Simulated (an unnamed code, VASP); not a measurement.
This is a calculation of BiO for VASP 6.6.1.

The input INCAR:

```
PREC = Accurate ; ENCUT = 520
EDIFF = 1E-7 ; ISMEAR = -1
SIGMA = 0.05 ; LREAL = False
LASPH = True ; NELM = 100
ALGO = Normal ; ISIF = 2
LWAVE = False ; LCHARG = False
GGA = PS ; NBANDS = 18
```

The input KPOINTS:

```
regular mesh
0
Gamma
  8 8 8
```

Contents of POSCAR:

```
BiO
1.0
    1.9998985427      1.1546419620      3.1223286876
   -1.9998985427      1.1546419620      3.1223286876
    0.0000000000     -2.3092839240      3.1223286876
Bi O
1 1
Direct
    0.0072720000      0.0072720000      0.0072720000
    0.2677280000      0.2677280000      0.2677280000
```

Potentials or basis: VASP PAW PBE potentials, release 64 (Bi_d, O).

Launch:

```bash
$ cat potpaw_PBE.64/Bi_d/POTCAR potpaw_PBE.64/O/POTCAR > POTCAR
$ mpirun -np 1 vasp_std > vasp.out
```

Question: Set up the same calculation for the unnamed code. Potentials there: unnamed-code PAW.

Answer: As run (the cutoff follows the program's own potentials):

File input.yaml:

```yaml
crystal:
  lattice:
    - [1.9998985427, 1.154641962, 3.1223286876]
    - [-1.9998985427, 1.154641962, 3.1223286876]
    - [0.0, -2.309283924, 3.1223286876]
  atoms:
    - { symbol: Bi, position: [0.007272, 0.007272, 0.007272] }
    - { symbol: O, position: [0.267728, 0.267728, 0.267728] }
hamiltonian:
  xc: pbesol
  pseudopotentials: { kind: paw }
kpoints:
  mp_grid: { grid: [8, 8, 8] }
scf:
  occupations: { method: fermi_dirac, width: 0.05 }
output:
  forces: true
  stress: true
  eigenvalues: true
```

Potentials or basis: unnamed-code PAW.

The run is started by

```sh
$ dft run input.yaml --threads 1 --pin off --max-ram 3584MiB --backend cpu --events-out ev --progress --plain --runs-dir out
```

Both were run:

|  | VASP | unnamed code | unnamed code less VASP |
| --- | --- | --- | --- |
| gap on the k mesh at the Fermi level (eV) | none | none | - |
| pressure (GPa) | -2.9 | -2.9 | -0.01 |
| largest component of the traceless stress (GPa) | 0.08 | 0.10 | +0.021 |
| rms of the force components (eV/Å) | 0.021 | 0.020 | -0.0005 |

Atom by atom the forces differ by 0.001 eV/Å (rms over components). A gap of «none» marks a metal or a gap that the smearing closes.

Caveats: spin-orbit coupling is left out, which moves the levels of the heavy elements; an odd number of electrons without spin polarisation forces a metal; a magnetic or distorted state may lie lower; the PAW data sets were made with another functional, which shifts forces and pressure a little (VASP); the pressure holds a Pulay correction of +0.3 GPa for the finite cutoff (unnamed code); the PAW data sets come from PBE, with cores solved anew for the run's functional, which leaves a small shift of forces and pressure (unnamed code).

Cost of the runs:

- unnamed code: 3.5 s of wall time on 1 thread of an Intel Xeon at 2.3 GHz, started by `dft run input.yaml --threads 1 --pin off --max-ram 3584MiB --backend cpu --events-out ev --progress --plain --runs-dir out`.

Each time is that of a single run on a shared host, so it is rough. A run may also have computed things that aren't shown. The unnamed code was a development build.
